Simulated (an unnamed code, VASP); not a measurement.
# Cu2O (Cuprite): VASP beside the unnamed code, part 3 of 3

Aim: how closely do two programs agree when they are given the same cell, functional and k mesh? The cell is taken from a series of runs on this material, whose earlier steps may have relaxed, scaled, displaced or heated it; both programs get it as it stands.

VASP 6.6.1 and the unnamed code.

So far: Set-up; VASP: zone-centre phonons, LDA.

**3. The unnamed code: zone-centre phonons, LDA**

Level of this step: the unnamed code beside VASP: Kohn-Sham DFT, plane waves, LDA (unnamed code).

The unnamed code runs on its PAW soft_1 files.

The same cell, functional (in two slightly different forms) and mesh now go to the unnamed code, which takes its cutoff from its data sets.

input.yaml reads:

```yaml
crystal:
  lattice:
    - [4.1508658876, 0.0, 0.0]
    - [0.0, 4.1508658876, 0.0]
    - [0.0, 0.0, 4.1508658876]
  atoms:
    - { symbol: O, position: [0.0, 0.0, 0.0] }
    - { symbol: O, position: [0.5, 0.5, 0.5] }
    - { symbol: Cu, position: [0.25, 0.25, 0.25] }
    - { symbol: Cu, position: [0.25, 0.75, 0.75] }
    - { symbol: Cu, position: [0.75, 0.75, 0.25] }
    - { symbol: Cu, position: [0.75, 0.25, 0.75] }
kpoints:
  mp_grid: { grid: [8, 8, 8] }
hamiltonian:
  xc: lda
  pseudopotentials: { kind: paw, paw: { folder: soft_1 }, xc_functional: pbe }
scf:
  occupations: { method: fixed }
output:
  eigenvalues: true
phonons:
  method: dfpt
  dielectric: true
  rigid_motions: translations
```

Command:

```
$ dft run input.yaml --threads 8 --pin off --max-ram 16384MiB --backend cpu --events-out ev --progress --plain --runs-dir out
```

Numbers of over 12 decimals in the logs are rounded to 6 here.

What it wrote:

```text
Engine: dft, x86_64-unknown-linux-gnu
Pseudopotentials: kind: paw
Pseudopotential: O, paw, valence charge 6, recommended cutoff 420 eV (normal), soft_1/O.paw
Pseudopotential: Cu, paw, valence charge 19, recommended cutoff 420 eV (normal), soft_1/Cu.paw
Functional definition: SPW92
  exchange = slater_x
  correlation = pw_c
Crystal: 6 atoms, lattice volume = 71.518 Å³
Basis set: ecut = 420 eV, 1365 PW (Γ), exchange–correlation on 60×60×60 points (8 copies of the dense FFT grid, shifted against one another)
Bands: 53, of which v1, the nominal top of the filled ones, is band 44 counted from 1 (43 counted from 0)
Symmetry: 48 space group operations
k-points: 150 of 512 (irreducible under 2 space group operations, time reversal used)
Non-local potential: O, projectors of the file, l = 0: 2, l = 1: 2, l = 2: 1
Non-local potential: Cu, projectors of the file, l = 0: 3, l = 1: 2, l = 2: 3, l = 3: 1
PAW form: soft (Blöchl's): semilocal exchange-correlation on the pseudo side does not see the compensation charge
PAW frozen core: O, regenerated for the run's functional, and the local potential with it (the file was generated under x = pbe(κ = 0.804, μ = 0.219515), c = pbe(β = 0.066725))
PAW frozen core: Cu, regenerated for the run's functional, and the local potential with it (the file was generated under x = pbe(κ = 0.804, μ = 0.219515), c = pbe(β = 0.066725))
PAW one-centre angular grid: O, 110 points (default); XC on 64 Gauss nodes
PAW one-centre angular grid: Cu, 590 points (default); XC on 64 Gauss nodes
Initial density: superposition of atomic densities (chi_scale 0.1, normalization cell, long waves kept (reshape's long-wave potential 0.00 eV rms))
Initial wavefunctions: pseudopotential atomic-orbital guess
Functional: x = slater, c = lda
SCF iter   1: F=—  HF=-27331.059713 eV  |F-HF|=—  |Δ(HF+E_count)|=         —  Δρ=9.59e-2  dr2=3.29e0  ethr=3.10e-3  ⟨swp⟩=4.0  Hψ=21500  notcnv=0  defer=773
preconditioner: auto → Resta (q_TF=auto, 2.824 Å⁻¹)  ε∞=11.2  [insulator: Δε(μ)=0.255 eV  Ē_g=10.273 eV  n_scr=26 (ndim 8)  ℏωp=32.9 eV  f_vac=0.000  ε∞_Penn≈11.2]
SCF iter   2: F=—  HF=-27330.763622 eV  |F-HF|=—  |Δ(HF+E_count)|=   2.96e-1  Δρ=2.70e-2  dr2=1.96e-1  ethr=3.10e-3  ⟨swp⟩=2.0  Hψ=13562  notcnv=0  defer=838
SCF iter   3: F=—  HF=-27330.776108 eV  |F-HF|=—  |Δ(HF+E_count)|=   1.25e-2  Δρ=4.60e-2  dr2=8.00e-1  ethr=2.22e-4  ⟨swp⟩=2.1  Hψ=14509  notcnv=0  defer=951
SCF iter   4: F=—  HF=-27330.648042 eV  |F-HF|=—  |Δ(HF+E_count)|=   1.28e-1  Δρ=4.95e-3  dr2=1.07e-2  ethr=2.22e-4  ⟨swp⟩=2.0  Hψ=15072  notcnv=0  defer=1002
SCF iter   5: F=—  HF=-27330.639605 eV  |F-HF|=—  |Δ(HF+E_count)|=   8.44e-3  Δρ=2.33e-3  dr2=2.46e-3  ethr=1.21e-5  ⟨swp⟩=2.0  Hψ=13813  notcnv=0  defer=1035
SCF iter   6: F=—  HF=-27330.642368 eV  |F-HF|=—  |Δ(HF+E_count)|=   2.76e-3  Δρ=8.81e-4  dr2=5.40e-4  ethr=2.79e-6  ⟨swp⟩=2.0  Hψ=11711  notcnv=0  defer=1034
SCF iter   7: F=—  HF=-27330.642295 eV  |F-HF|=—  |Δ(HF+E_count)|=   7.26e-5  Δρ=2.45e-4  dr2=3.30e-5  ethr=6.14e-7  ⟨swp⟩=1.9  Hψ=8257  notcnv=0  defer=525
SCF iter   8: F=—  HF=-27330.642303 eV  |F-HF|=—  |Δ(HF+E_count)|=   7.82e-6  Δρ=9.89e-5  dr2=3.51e-6  ethr=3.75e-8  ⟨swp⟩=2.4  Hψ=12028  notcnv=0  defer=452
SCF iter   9: F=—  HF=-27330.642302 eV  |F-HF|=—  |Δ(HF+E_count)|=   3.62e-7  Δρ=9.30e-6  dr2=5.37e-8  ethr=3.99e-9  ⟨swp⟩=2.0  Hψ=8289  notcnv=0  defer=452
SCF iter  10: F=—  HF=-27330.642302 eV  |F-HF|=—  |Δ(HF+E_count)|=   2.16e-9  Δρ=4.03e-6  dr2=9.65e-9  ethr=6.10e-11  ⟨swp⟩=2.1  Hψ=10922  notcnv=0  defer=452
SCF iter  11: F=—  HF=-27330.642302 eV  |F-HF|=—  |Δ(HF+E_count)|=  8.99e-10  Δρ=4.08e-7  dr2=1.14e-10  ethr=1.10e-11  ⟨swp⟩=2.0  Hψ=10812  notcnv=0  defer=452
SCF iter  12: F=-27330.642302 eV  HF=-27330.642302 eV  |F-HF|=1.09e-11  |Δ(HF+E_count)|=    0.00e0  Δρ=7.04e-8  dr2=1.67e-12  ethr=1.00e-12  ⟨swp⟩=10.7  Hψ=39204  notcnv=0
SCF 1 converged in 12 iterations: F = -27330.642302 eV  dr2 = 1.67e-12
  greatest PAW one-centre occupation: 1.000 electrons in one spin orbital (limit 2), on the Cu atom at site 4 (counted from 0), in its partial waves of l = 0
DFPT response loops at Γ: preconditioner auto → Resta (q_TF=auto, 2.824 Å⁻¹)  ε∞=9.0 (no band partly filled); β = 1.00, the filter's whole step (`scf.mixing.beta` (0.50) is not read by the response loops at its default; to damp them type it under 1.00, their step now; it binds the ground state too); Broyden in place of MSR1
── the response to a field inside a basis, on 12×12×12 k-points: an SCF that follows is theirs, and a resumed run solves both again ──
Bands: 45, of which v1, the nominal top of the filled ones, is band 44 counted from 1 (43 counted from 0)
k-points: 56
Initial density: handed on by an earlier stage of this run
Initial wavefunctions: pseudopotential atomic-orbital guess (no wavefunctions were taken with the density)
Eigensolver: Dense (56 Hₖ)
SCF iter   1: F=—  HF=-27330.576727 eV  |F-HF|=—  |Δ(HF+E_count)|=         —  Δρ=3.52e-4  dr2=2.26e-5  ethr=1.00e-1
preconditioner: auto → Resta (q_TF=auto, 2.824 Å⁻¹)  ε∞=26.8  [insulator: Δε(μ)=0.749 eV  Ē_g=6.473 eV  n_scr=26 (ndim 8)  ℏωp=32.9 eV  f_vac=0.011  ε∞_Penn≈26.8]
SCF iter   2: F=—  HF=-27330.576741 eV  |F-HF|=—  |Δ(HF+E_count)|=   1.41e-5  Δρ=5.63e-4  dr2=1.19e-4  ethr=2.57e-8
SCF iter   3: F=—  HF=-27330.576746 eV  |F-HF|=—  |Δ(HF+E_count)|=   4.60e-6  Δρ=2.49e-4  dr2=2.00e-5  ethr=2.57e-8
SCF iter   4: F=—  HF=-27330.576725 eV  |F-HF|=—  |Δ(HF+E_count)|=   2.03e-5  Δρ=4.04e-5  dr2=4.12e-7  ethr=2.28e-8
SCF iter   5: F=—  HF=-27330.576727 eV  |F-HF|=—  |Δ(HF+E_count)|=   1.59e-6  Δρ=2.63e-5  dr2=1.44e-7  ethr=4.68e-10
SCF iter   6: F=-27330.576727 eV  HF=-27330.576727 eV  |F-HF|=1.75e-8  |Δ(HF+E_count)|=   4.98e-7  Δρ=8.59e-6  dr2=3.96e-8  ethr=1.63e-10
SCF 1 converged in 6 iterations: F = -27330.576727 eV  dr2 = 3.96e-8
DFPT response loops at Γ: preconditioner auto → Resta (q_TF=auto, 2.824 Å⁻¹)  ε∞=8.9 (no band partly filled); β = 1.00, the filter's whole step (`scf.mixing.beta` (0.50) is not read by the response loops at its default; to damp them type it under 1.00, their step now; it binds the ground state too); Broyden in place of MSR1
WARN: field response: ε∞ stands inside a basis, on 12×12×12 points; the force constants stand on the 8×8×8 k-mesh, whose period is 8.53 times the interband length at k = (0.0000, 0.0000, 0.0000), direct gap 0.734 eV, under 14: take them and everything formed from them as unconverged, and compare with a denser kpoints.mp_grid
SCF converged after 12 iterations
Free energy (F): -27330.642302 eV
Harris-Foulkes:  -27330.642302 eV  (|F-HF|=1.09e-11)
Internal energy: -27330.642302 eV  (E = F + TS)
E sigma→0 (E₀):  -27330.642302 eV
Fermi energy:    11.656074 eV
--- Per-component energies (eV) ---
  E_band       = -1783.808825
  E_kinetic    = 1383.862315
  E_local      = -21015.335772  (includes V_loc(G=0)·N_el)
  E_nonlocal   = 3701.485714
  E_hartree    = 8876.370281
  E_xc         = -411.364377
  E_vxc        = -531.715692  (∫ρ·V_xc dr)
  E_paw        = -7295.316734  (= ΣΔE_a)
  E_vpaw       = -3074.851229  (= ΣTr[D̂ρ^β])
  E_aug_tail   = 0.005410  (compensation charges beyond the density's cutoff)
  E_ewald      = -12572.341625
  E_core_change = 1.992487  (= ΣΔE_core)
  E_smearing   = -0.000000  (= −TS)
  E_closure    = 0.000000  (closes the sum)
  Σ components = -27330.642302   (vs F -27330.642302, Δ=0.00e0)
--- Band table (eV; the first three rows and the last of 150) ---
  k-point 0: bands = [... 40 lower, 9.9128, 11.6561, 11.6561, 11.6561, 12.3898, 12.5855, 12.5855, 19.9838, ... 5 higher]
  k-point 1: bands = [... 40 lower, 9.8951, 10.9187, 11.6115, 11.6115, 12.5285, 12.8725, 13.3824, 19.6328, ... 5 higher]
  k-point 2: bands = [... 40 lower, 9.9193, 10.0610, 11.4835, 11.4835, 12.9232, 13.6038, 14.2682, 18.7308, ... 5 higher]
  k-point 149: bands = [... 40 lower, 10.5600, 11.0222, 11.0222, 11.0222, 13.9534, 13.9534, 13.9534, 16.7792, ... 5 higher]
--- Phonons (Γ-DFPT): 2 representative perturbations + reference, on 150 of 512 k-points (Σ response iterations 8) ---
  k mesh reduced under 2 symmetry operations, with k and −k counted as one. Each operation leaves every solved perturbation unchanged. A smaller set is not considered because the run solves the response to a homogeneous field
  ASR residual: 2.098e-5 → 0.000e0 eV/Å²; symmetrization residual: 1.999e-6 eV/Å²
  ASR residual per site (eV/Å²): 1.76e-5 1.76e-5 2.10e-5 2.10e-5 2.10e-5 2.10e-5
  Γ frequencies (cm⁻¹): 0.00 0.00 0.00 62.22 62.22 62.22 84.81 84.81 150.74 150.74 150.74 382.41 568.42 568.42 568.42 694.47 694.47 694.47
  ε∞ (high-frequency dielectric tensor):
       10.084935    -0.000000     0.000000
       -0.000000    10.084935     0.000000
        0.000000     0.000000    10.084935
  ε⁰ (static dielectric tensor: ions relaxed, cell fixed):
       11.112120     0.000000    -0.000000
        0.000000    11.112120     0.000000
       -0.000000     0.000000    11.112120
  ε⁰ − ε∞ (ionic part):
        1.027185     0.000000    -0.000000
        0.000000     1.027185     0.000000
       -0.000000     0.000000     1.027185
  softest optical mode at Γ: 62.22 cm⁻¹; the repairs (sum rule, projections) moved no ω² at Γ by more than (0.95 cm⁻¹)²
  Born effective charges Z* (e; rows j = field, columns β = displacement):
    site 0:
        -1.69487    0.00000    0.00000
        -0.00000   -1.69487    0.00000
         0.00000   -0.00000   -1.69487
    site 1:
        -1.69487    0.00000    0.00000
        -0.00000   -1.69487    0.00000
         0.00000   -0.00000   -1.69487
    site 2:
         0.84743    0.35840    0.35840
         0.35840    0.84743    0.35840
         0.35840    0.35840    0.84743
    site 3:
         0.84743   -0.35840   -0.35840
        -0.35840    0.84743    0.35840
        -0.35840    0.35840    0.84743
    site 4:
         0.84743    0.35840   -0.35840
         0.35840    0.84743   -0.35840
        -0.35840   -0.35840    0.84743
    site 5:
[...]
Z* charge neutrality: 2.451e-3 e pre-enforcement
  solved inside a basis spanned on kpoints, on 12×12×12 k-points transformed towards the longest dipole: ε∞ is read to err by 3.0e-2, Z* by 2.1e-2 e (field_mesh: kpoints solves on kpoints); Z* is corrected for what the basis lacks
  optical modes at Γ without the LO–TO term, one row a degenerate level:
      ω (cm⁻¹)  modes    IR ((D/Å)²/amu)
[...]
optical modes at Γ + LO–TO along q̂ = [1.0000, 0.0000, 0.0000]:
      ω (cm⁻¹)  modes    IR ((D/Å)²/amu)
[...]
optical modes at Γ + LO–TO along q̂ = [0.0000, 1.0000, 0.0000]:
      ω (cm⁻¹)  modes    IR ((D/Å)²/amu)
[...]
optical modes at Γ + LO–TO along q̂ = [0.0000, 0.0000, 1.0000]:
      ω (cm⁻¹)  modes    IR ((D/Å)²/amu)
         62.22      3             0.0000
         84.81      2             0.0000
        150.74      2             0.6834
        153.87      1             0.3039
        382.41      1             0.0000
        568.42      3             0.0000
        694.47      2            18.7178
        714.16      1             9.3967
```

The job ended after 61 s (8 threads of AMD EPYC 7B13 (Zen 3), shared host; peak memory 2.5 GiB).

**4. Differences**

Known differences besides the potentials themselves: fixed occupations in the unnamed code, narrow Gaussian smearing in VASP; VASP's response is taken on the typed mesh, the unnamed code refines its own for the field response alone; the data sets hold 88 valence electrons in the unnamed code (on its PAW soft_1 files) and 56 in VASP; the cutoff is 420 eV in the unnamed code and 600 eV in VASP; VASP's log shows a relativistic correction to its local exchange, the unnamed code's none. Total energies have different zeros and are not compared.

Both answers:

```csv
quantity,unnamed code,VASP,difference
ε∞ xx,10.08,10.53,-4.22 %
ε∞ yy,10.08,10.53,-4.22 %
ε∞ zz,10.08,10.53,-4.22 %
Born charge of O1 (mean of the diagonal) (e),-1.69,-1.75,+0.06
Born charge of Cu3 (mean of the diagonal) (e),0.85,0.88,-0.03
optical mode 1 to 3 (cm⁻¹),62.2,63.2,-1.53 %
optical mode 4 to 5 (cm⁻¹),84.8,85.7,-0.99 %
optical mode 6 to 8 (cm⁻¹),150.7,148.6,+1.44 %
optical mode 9 (cm⁻¹),382.4,394.3,-3.01 %
optical mode 10 to 12 (cm⁻¹),568.4,581.2,-2.20 %
optical mode 13 to 15 (cm⁻¹),694.5,712.3,-2.50 %
```

Modes are paired by rising frequency, not by their patterns, so a pair may set unlike modes beside each other; they are those without the splitting of longitudinal modes.

**5. Summary of results**

```
r.m.s. difference of the optical zone-centre modes, each program's sorted by frequency (zone-centre phonons, LDA) : 10 cm⁻¹
difference in ε∞ xx (zone-centre phonons, LDA)                                                                    : -4.2 %
```

What this shows: The r.m.s. difference of the optical zone-centre modes, each program's sorted by frequency is 10 cm⁻¹ (zone-centre phonons, LDA). The data sets hold unlike numbers of valence electrons (88 in the unnamed code and 56 in VASP), so part of the differences may come from the potentials. Among the rows given in per cent, the largest difference of the zone-centre phonons, LDA pair is in ε∞ xx, -4.2 %. Such differences can come from data sets, numerical settings and the points named under the comparisons, not from the functional's error against experiment.

[Lines on the potential files, build, host, timing and source positions are cut from VASP's logs without a mark.]

[Logs are printed without paths, hosts, clocks, repeated set-up lines and the standing remarks that a program may print on its own settings, such as how far it seeks lower states.]

[Hosts, paths, dates, database ids (printed as entryN), source tags and the programs' standing remarks are cut or masked in the printed files.]

[VASP runs that did not converge can be left out without a line of their own.]
